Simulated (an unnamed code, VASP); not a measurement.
# Mn3Si: VASP beside the unnamed code, part 2 of 2

Aim: how closely do two programs agree when they are given the same cell, functional and k mesh? The cell is taken from a series of VASP runs on this material, whose earlier steps may have relaxed, scaled or displaced it; both programs get it as it stands.

VASP 6.6.1 and the unnamed code.

So far: Set-up; the unnamed code: relaxation of cell and atoms, LDA.

### 3. VASP: relaxation of cell and atoms, LDA

Level of this step: LDA, spin-polarised from a ferrimagnetic start; plane waves and PAW (Mn_pv, Si) (VASP).

The same cell, functional (in two slightly different forms), mesh and smearing now go to VASP, with its own data sets and cutoff.

Lines of VASP's logs that name or quote its potential files are left out.

File INCAR:

```
SYSTEM = Mn3Si
PREC = Accurate
ENCUT = 450
EDIFF = 1E-06
NELM = 100
ISMEAR = 1
SIGMA = 0.15
LREAL = .FALSE.
ALGO = Normal
GGA = CA
NBANDS = 29
ISPIN = 2
MAGMOM = 4 -4 4 0
LMAXMIX = 4
LORBIT = 11
LWAVE = .FALSE.
LCHARG = .FALSE.
KPAR = 4
IBRION = 2
NSW = 50
ISIF = 3
EDIFFG = -0.004
```

File POSCAR:

```
Mn3Si
1.0
    0.0000000000      2.7339423081      2.7339423081
    2.7339423081      0.0000000000      2.7339423081
    2.7339423081      2.7339423081      0.0000000000
Mn Si
3 1
Direct
    0.7500000000      0.7500000000      0.7500000000
    0.2500000000      0.2500000000      0.2500000000
    0.5000000000      0.5000000000      0.5000000000
    0.0000000000      0.0000000000      0.0000000000
```

File KPOINTS:

```
Automatic mesh
0
Gamma
12 12 12
0 0 0
```

The projector-augmented-wave data sets are Mn_pv and Si (LDA family, release 64).

Launch:

```console
mpirun -np 4 vasp_std
```

Numbers of over 12 decimals in the logs are rounded to 6 here.

Output:

```text
[banner, memory and clock lines left out]
running    4 mpi-ranks, on    1 nodes
 distrk:  each k-point on    1 cores,    4 groups
 distr:  one band on    1 cores,    1 groups

 POSCAR found type information on POSCAR MnSi
 POSCAR found :  2 types and       4 ions
 LDA part: xc-table for (Slater(with rela. corr.)+CA(PZ))
 , standard interpolation
 POSCAR, INCAR and KPOINTS ok, starting setup
 FFT: planning ... GRIDC
 FFT: planning ... GRID_SOFT
 FFT: planning ... GRID
 WAVECAR not read
 entering main loop
       N       E                     dE             d eps       ncg     rms          rms(c)
DAV:   1     0.467964141611E+03    0.46796E+03   -0.22255E+04  8536   0.177E+03
DAV:   2    -0.111286083070E+02   -0.47909E+03   -0.46369E+03  8372   0.519E+02
DAV:   3    -0.384998234690E+02   -0.27371E+02   -0.26427E+02  8925   0.141E+02
DAV:   4    -0.390740801587E+02   -0.57426E+00   -0.57162E+00  9466   0.205E+01
DAV:   5    -0.390871332079E+02   -0.13053E-01   -0.13052E-01  9300   0.326E+00    0.374E+01
DAV:   6    -0.395660852617E+02   -0.47895E+00   -0.50727E+01  9129   0.715E+01    0.238E+01
DAV:   7    -0.452993791133E+02   -0.57333E+01   -0.64949E+01  9710   0.861E+01    0.344E+01
DAV:   8    -0.381791270710E+02    0.71203E+01   -0.31247E+01  9875   0.498E+01    0.115E+01
DAV:   9    -0.379546096966E+02    0.22452E+00   -0.44438E+00  9859   0.218E+01    0.749E+00
DAV:  10    -0.377123162541E+02    0.24229E+00   -0.10606E+00  9071   0.116E+01    0.288E+00
DAV:  11    -0.376871950263E+02    0.25121E-01   -0.17719E-01  9015   0.425E+00    0.150E+00
DAV:  12    -0.376855978222E+02    0.15972E-02   -0.10540E-02  9034   0.110E+00    0.738E-01
DAV:  13    -0.376847779916E+02    0.81983E-03   -0.67417E-03  9068   0.958E-01    0.243E-01
DAV:  14    -0.376847763696E+02    0.16220E-05   -0.83361E-04  9294   0.354E-01    0.131E-01
DAV:  15    -0.376847706934E+02    0.56761E-05   -0.13575E-04  8864   0.142E-01    0.496E-02
DAV:  16    -0.376847706605E+02    0.32926E-07   -0.27318E-05  9904   0.485E-02    0.209E-02
DAV:  17    -0.376847734832E+02   -0.28227E-05   -0.94572E-06  8195   0.277E-02    0.118E-02
DAV:  18    -0.376847751893E+02   -0.17062E-05   -0.43251E-06  5540   0.179E-02    0.748E-03
DAV:  19    -0.376847762490E+02   -0.10597E-05   -0.38264E-06  6641   0.192E-02    0.471E-03
DAV:  20    -0.376847766485E+02   -0.39948E-06   -0.20184E-06  4571   0.132E-02
   1 F= -.37684777E+02 E0= -.37683017E+02  d E =-.376848E+02  mag=     1.4608
 curvature:   0.00 expect dE= 0.000E+00 dE for cont linesearch  0.000E+00
 trial: gam= 0.00000 g(F)=  0.574E-45 g(S)=  0.204E-01 ort = 0.000E+00 (trialstep = 0.100E+01)
 search vector abs. value=  0.204E-01
 bond charge predicted
       N       E                     dE             d eps       ncg     rms          rms(c)
DAV:   1    -0.383648050564E+02   -0.68003E+00   -0.10563E+01  8512   0.389E+01    0.751E+00
DAV:   2    -0.378617737836E+02    0.50303E+00   -0.61376E+00  8810   0.247E+01    0.512E+00
DAV:   3    -0.380963722820E+02   -0.23460E+00   -0.29156E+00  9030   0.162E+01    0.980E+00
DAV:   4    -0.376873882700E+02    0.40898E+00   -0.14935E+00  9515   0.131E+01    0.103E+00
DAV:   5    -0.376806301594E+02    0.67581E-02   -0.38019E-02  8592   0.157E+00    0.565E-01
DAV:   6    -0.376787649151E+02    0.18652E-02   -0.57245E-03  8996   0.622E-01    0.189E-01
DAV:   7    -0.376787148159E+02    0.50099E-04   -0.52194E-04  9169   0.191E-01    0.989E-02
DAV:   8    -0.376788106294E+02   -0.95814E-04   -0.46153E-04  9959   0.255E-01    0.934E-02
DAV:   9    -0.376787969494E+02    0.13680E-04   -0.21881E-04  9973   0.237E-01    0.579E-02
DAV:  10    -0.376788163680E+02   -0.19419E-04   -0.51345E-05  9931   0.924E-02    0.383E-02
DAV:  11    -0.376788426287E+02   -0.26261E-04   -0.96439E-05 10037   0.907E-02    0.253E-02
DAV:  12    -0.376788613506E+02   -0.18722E-04   -0.13464E-04 10490   0.103E-01    0.117E-02
DAV:  13    -0.376788647795E+02   -0.34288E-05   -0.21138E-05  9520   0.347E-02    0.787E-03
DAV:  14    -0.376788658513E+02   -0.10718E-05   -0.26194E-05  9143   0.443E-02    0.390E-03
DAV:  15    -0.376788660033E+02   -0.15199E-06   -0.13026E-06  4600   0.104E-02
   2 F= -.37678866E+02 E0= -.37676867E+02  d E =0.591065E-02  mag=     1.4000
 trial-energy change:    0.005911  1 .order    0.005529   -0.020382    0.031439
 step:   0.3829(harm=  0.3933)  dis= 0.00000  next Energy=   -37.688657 (dE=-0.388E-02)
 bond charge predicted
       N       E                     dE             d eps       ncg     rms          rms(c)
DAV:   1    -0.379434282253E+02   -0.26456E+00   -0.39495E+00  8550   0.233E+01    0.476E+00
DAV:   2    -0.377434880047E+02    0.19994E+00   -0.22131E+00  8785   0.148E+01    0.273E+00
DAV:   3    -0.378060888523E+02   -0.62601E-01   -0.62290E-01  9037   0.945E+00    0.566E+00
DAV:   4    -0.376920646117E+02    0.11402E+00   -0.40684E-01  9341   0.691E+00    0.640E-01
DAV:   5    -0.376893845810E+02    0.26800E-02   -0.10975E-02  8592   0.874E-01    0.368E-01
DAV:   6    -0.376886662774E+02    0.71830E-03   -0.24828E-03  8882   0.398E-01    0.125E-01
DAV:   7    -0.376886241128E+02    0.42165E-04   -0.26137E-04  9219   0.160E-01    0.533E-02
DAV:   8    -0.376886507059E+02   -0.26593E-04   -0.12324E-04  9934   0.159E-01    0.599E-02
DAV:   9    -0.376886351087E+02    0.15597E-04   -0.72391E-05  9950   0.142E-01    0.199E-02
DAV:  10    -0.376886371100E+02   -0.20013E-05   -0.44914E-06  6859   0.244E-02    0.132E-02
DAV:  11    -0.376886394971E+02   -0.23871E-05   -0.68650E-06  7189   0.264E-02    0.111E-02
DAV:  12    -0.376886413828E+02   -0.18857E-05   -0.83098E-06  8218   0.276E-02    0.627E-03
DAV:  13    -0.376886421257E+02   -0.74290E-06   -0.35322E-06  5479   0.167E-02
   3 F= -.37688642E+02 E0= -.37686704E+02  d E =-.386548E-02  mag=     1.4511
 curvature:  -0.20 expect dE=-0.296E-08 dE for cont linesearch -0.296E-08
 trial: gam= 0.00000 g(F)=  0.570E-45 g(S)=  0.151E-07 ort =-0.175E-04 (trialstep = 0.877E+00)
 search vector abs. value=  0.152E-07
 reached required accuracy - stopping structural energy minimisation
```

OUTCAR, selected parts (step 3):

```text
ion  position               nearest neighbor table
   1  0.750  0.750  0.750-   3 2.37   4 2.37   3 2.37   3 2.37   3 2.37   4 2.37   4 2.37   4 2.37
                             2 2.73   2 2.73   2 2.73   2 2.73   2 2.73   2 2.73
   2  0.250  0.250  0.250-   3 2.37   4 2.37   4 2.37   4 2.37   4 2.37   3 2.37   3 2.37   3 2.37
                             1 2.73   1 2.73   1 2.73   1 2.73   1 2.73   1 2.73
   3  0.500  0.500  0.500-   1 2.37   2 2.37   2 2.37   2 2.37   2 2.37   1 2.37   1 2.37   1 2.37
                             4 2.73   4 2.73   4 2.73   4 2.73   4 2.73   4 2.73
   4  0.000  0.000  0.000-   1 2.37   2 2.37   1 2.37   1 2.37   1 2.37   2 2.37   2 2.37   2 2.37
                             3 2.73   3 2.73   3 2.73   3 2.73   3 2.73   3 2.73

  LATTYP: Found a face centered cubic cell.
 ALAT       =     5.4678846162

 Subroutine GETGRP returns: Found 48 space group operations
 (whereof 48 operations were pure point group operations)

The static configuration has the point symmetry O_h .

 Found     72 irreducible k-points:

   k-points           NKPTS =     72   k-points in BZ     NKDIM =     72   number of bands    NBANDS=     29

   dimension x,y,z NGX =    28 NGY =   28 NGZ =   28
   dimension x,y,z NGXF=    56 NGYF=   56 NGZF=   56

   ENCUT  =  450.0 eV  33.07 Ry    5.75 a.u.   6.69  6.69  6.69*2*pi/ulx,y,z

   NELECT =      43.0000    total number of electrons

 k-points in reciprocal lattice and weights: Automatic mesh
   0.00000000  0.00000000  0.00000000       0.001
   0.08333333  0.00000000  0.00000000       0.005
   0.16666667  0.00000000  0.00000000       0.005
   0.25000000  0.00000000  0.00000000       0.005
   0.33333333  0.00000000  0.00000000       0.005
   0.41666667  0.00000000  0.00000000       0.005
   0.50000000  0.00000000  0.00000000       0.002
   0.08333333  0.08333333  0.00000000       0.003
   0.16666667  0.08333333  0.00000000       0.014
[...]
-0.33333333  0.50000000  0.16666667       0.007
  -0.25000000  0.50000000  0.25000000       0.003

 average (electrostatic) potential at core
       1 -63.1488       2 -63.1488       3 -63.6154       4 -78.6740

 E-fermi :  11.8360

 spin component 1
 k-point     1 :       0.0000    0.0000    0.0000
  band No.  band energies     occupation
    ...
     14       7.5796      1.00000
     15       7.5796      1.00000
     16       9.2069      1.00000
     17       9.2069      1.00000
     18       9.2069      1.00000
     19      12.0007     -0.03253
     20      12.0007     -0.03253
     21      12.3088     -0.00004
     22      12.3088     -0.00004
     23      12.3088     -0.00004
    ...

 k-point     2 :       0.0833    0.0000    0.0000
  band No.  band energies     occupation
    ...
     14       7.8449      1.00000
     15       7.8449      1.00000
     16       9.1774      1.00000
     17       9.1963      1.00000
     18       9.1963      1.00000
     19      11.9807     -0.02111
     20      11.9807     -0.02111
     21      12.1533     -0.00540
     22      12.2160     -0.00100
     23      12.2160     -0.00100
    ...

 k-point     3 :       0.1667    0.0000    0.0000
  band No.  band energies     occupation
    ...
     14       8.2380      1.00000
     15       8.2380      1.00000
     16       9.0525      1.00000
     17       9.1764      1.00000
     18       9.1764      1.00000
     19      11.8398      0.47838
     20      11.8635      0.34762
     21      11.8635      0.34762
     22      12.0475     -0.03139
     23      12.0475     -0.03139
    ...

 k-point     4 :       0.2500    0.0000    0.0000
  band No.  band energies     occupation
    ...
     17       9.2015      1.00000
     18       9.2015      1.00000
     19      11.5624      1.01354
     20      11.5624      1.01354
     21      11.5895      1.02107
     22      11.9820     -0.02215
     23      11.9820     -0.02215
     24      12.8941     -0.00000
     25      12.8941     -0.00000
     26      14.7492     -0.00000
    ...

 k-point     5 :       0.3333    0.0000    0.0000
  band No.  band energies     occupation
    ...
     17       9.4164      1.00000
     18       9.4164      1.00000
     19      11.2354      1.00000
     20      11.2354      1.00000
     21      11.4001      1.00016
     22      11.9437      0.03403
     23      11.9437      0.03403
     24      12.6958     -0.00000
     25      12.6958     -0.00000
     26      13.6594     -0.00000
    ...

 k-point     6 :       0.4167    0.0000    0.0000
  band No.  band energies     occupation
    ...
     17       9.7361      1.00000
     18       9.7361      1.00000
     19      10.9888      1.00000
     20      10.9888      1.00000
     21      11.1559      1.00000
     22      11.9028      0.16137
     23      11.9028      0.16137
     24      12.5017     -0.00000
     25      12.5017     -0.00000
     26      12.9705     -0.00000
    ...

  Total       -0.0006456     -0.0006456     -0.0006456      0.0000000      0.0000000      0.0000000
  in kB       -0.0250464     -0.0250464     -0.0250464      0.0000000      0.0000000      0.0000000
  external PRESSURE =      -0.0250464 kB  Pullay stress =       0.0000000 kB

  energy-cutoff  :      450.00
  volume of cell :       41.30
      direct lattice vectors                 reciprocal lattice vectors
     0.000000000  2.743417203  2.743417203    -0.182254452  0.182254452  0.182254452
     2.743417203  0.000000000  2.743417203     0.182254452 -0.182254452  0.182254452
     2.743417203  2.743417203  0.000000000     0.182254452  0.182254452 -0.182254452

 POSITION                                       TOTAL-FORCE (eV/Angst)
 -----------------------------------------------------------------------------------
      4.11513      4.11513      4.11513        -0.000000     -0.000000     -0.000000
      1.37171      1.37171      1.37171         0.000000      0.000000      0.000000
      2.74342      2.74342      2.74342         0.000000     -0.000000      0.000000
      0.00000      0.00000      0.00000         0.000000     -0.000000      0.000000
 -----------------------------------------------------------------------------------
    total drift:                               -0.000000     -0.000000     -0.000000

  FREE ENERGIE OF THE ION-ELECTRON SYSTEM (eV)
  ---------------------------------------------------
  free  energy   TOTEN  =       -37.6886421257 eV

  energy  without entropy=      -37.6828283674  energy(sigma->0) =      -37.68670421

 reached required accuracy - stopping structural energy minimisation

 total charge
# of ion       s       p       d       tot
------------------------------------------
    1        0.378   6.428   5.366  12.171
    2        0.378   6.428   5.366  12.171
    3        0.420   6.434   5.198  12.052
    4        0.736   0.967   0.000   1.703
--------------------------------------------------
tot          1.912  20.256  15.929  38.097

 magnetization (x)
# of ion       s       p       d       tot
------------------------------------------
    1       -0.002  -0.006  -0.067  -0.075
    2       -0.002  -0.006  -0.067  -0.075
    3        0.008   0.012   1.523   1.543
    4        0.014   0.004   0.000   0.018
--------------------------------------------------
tot          0.019   0.003   1.389   1.412

[... 6 further parts left out ...]
```

The magnetic state follows from one typed start and may not be the lowest.

### 4. Comparison

Known differences besides the potentials themselves: the two LDA forms differ slightly; both relaxations stop at a tolerance, which leaves soft axes loose, and VASP keeps its plane-wave basis; the data sets hold 49 valence electrons in the unnamed code (default PAW (the set named soft_2) files) and 43 in VASP; the cutoff is 420 eV in the unnamed code and 450 eV in VASP; VASP's log shows a relativistic correction to its local exchange, the unnamed code's none; the unnamed code adds a Pulay correction to the stress that steers its cell, VASP none; site moments are counted in spheres of each program's own size. Total energies have different zeros and are not compared.

The two programs side by side:

| quantity | unnamed code | VASP | difference |
| --- | --- | --- | --- |
| volume (Å³) | 41.44 | 41.30 | +0.35 % |
| edge a after relaxation, in the typed setting (Å) | 3.884 | 3.880 | +0.12 % |
| total moment (μB) | 1.33 | 1.45 | -0.12 |
| moment on Mn3 (μB) | 1.65 | 1.54 | +0.10 |
| moment on Mn1 (μB) | -0.20 | -0.07 | -0.12 |
| moment on Mn2 (μB) | -0.20 | -0.07 | -0.12 |

The walks stopped with 0.00 GPa left in the unnamed code and 0.00 GPa in VASP; each walk ends within a tolerance, so the volume difference is uncertain by about these residues over the bulk modulus, most in soft cells.

### 5. Outcome

```yaml
difference_in_volume_relaxation_of_cell_and_atoms_lda: 0.35 %
```

**Reading.** The difference in volume is 0.35 % (relaxation of cell and atoms, LDA), within the 1.2 % picked in this series as the mark of a large difference, as far as the stopping tolerances let one tell. How closely two codes agree says nothing of how well the functional describes the real material.

[Lines on the potential files, build, host, timing and source positions are cut from VASP's logs without a mark.]

[Logs are printed without paths, hosts, clocks, repeated set-up lines and the standing remarks that a program may print on its own settings, such as how far it seeks lower states.]

[Hosts, paths, dates, database ids (printed as entryN), source tags and the programs' standing remarks are cut or masked in the printed files.]
